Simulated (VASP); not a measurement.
Set up this calculation in VASP 6.6.1, as the native input.

* Task: single point
* Functional: PBEsol
* Potentials or basis: VASP PAW PBE potentials, release 64 (Tl_d, Br, Cl)
* Cutoff: 520 eV
* k mesh: 2 × 2 × 1, shifted
* Occupations: fermi-dirac, width 0.1551 eV
* Spin: no spin polarisation
* Dipole correction: no
* Further INCAR settings: LREAL = Auto; ALGO = Normal; EDIFF = 1e-07; NBANDS = 94

The structure of Tl4BrCl3 lies in POSCAR:

```
Tl4BrCl3
1.0
    4.0214549329     -5.6843394458      0.0000000000
    4.0214549329      5.6843394458      0.0000000000
    0.0000000000      0.0000000000     11.3570104424
Tl Br Cl
8 2 6
Direct
   -0.0140739011      0.0322118639      0.4915398316
    0.5190703830      0.5056865940      0.4901329472
    0.7412537482      0.2395887742      0.7322749276
    0.1551918678      0.6920007669      0.7312318715
   -0.0532107621     -0.0043495000     -0.0060608380
    0.5849560733      0.5265418981      0.0065813975
    0.6674922370      0.2268656658      0.2583387604
    0.1987143787      0.7296098378      0.2875786737
    0.0878074528      0.4459269880     -0.0171879740
    0.3569528778     -0.0459278829      0.0862653077
    0.1171668211      0.2421822265      0.2394724398
    0.7509619583      0.7892636822      0.2541372146
   -0.0288810184      0.6457614861      0.5321397766
    0.5107584148      0.0169555681      0.5026773577
    0.2929215020      0.2097234446      0.7110110571
    0.7602153640      0.6543918105      0.7789462768
```

This cell differs from its parent crystal: dynamics (nvt langevin) at 1800 K, volume x 1.06, from the last frame before.

The input as run:

INCAR

```
SYSTEM = Tl4BrCl3
  PREC = Accurate
  ENCUT = 520
  EDIFF = 1E-7
  ISMEAR = -1
  SIGMA = 0.1551
  LREAL = Auto
  LASPH = .True.
  NELM = 80
  ALGO = Normal
  ISIF = 2
  LWAVE = .False.
  LCHARG = .False.
  GGA = PS
  NBANDS = 94
```

KPOINTS

```
Automatic mesh
0
Gamma
  2 2 1
  0.5 0.5 0
```

Potentials or basis: VASP PAW PBE potentials, release 64 (Tl_d, Br, Cl).

Run with:

```console
$ cat potpaw_PBE.64/Tl_d/POTCAR potpaw_PBE.64/Br/POTCAR potpaw_PBE.64/Cl/POTCAR > POTCAR
$ mpirun -np 1 vasp_std > vasp.out
```

Results of the run:

The pressure is 0.2 GPa. The largest force is 2.098 eV/Å and the band gap on the k mesh is 2.13 eV.

Caveat: the k points lie up to 0.55 Å⁻¹ apart; the atoms stand as in a frame of molecular dynamics; the PAW data sets were made with another functional, which shifts forces and pressure a little; spin-orbit coupling is left out, which moves the levels of the heavy elements; a shifted mesh leaves out Γ, where band edges can lie.

Wall time 3 min on 1 thread of Intel(R) Xeon(R) Platinum 8488C (Sapphire Rapids) (shared host), peak memory 0.53 GiB.
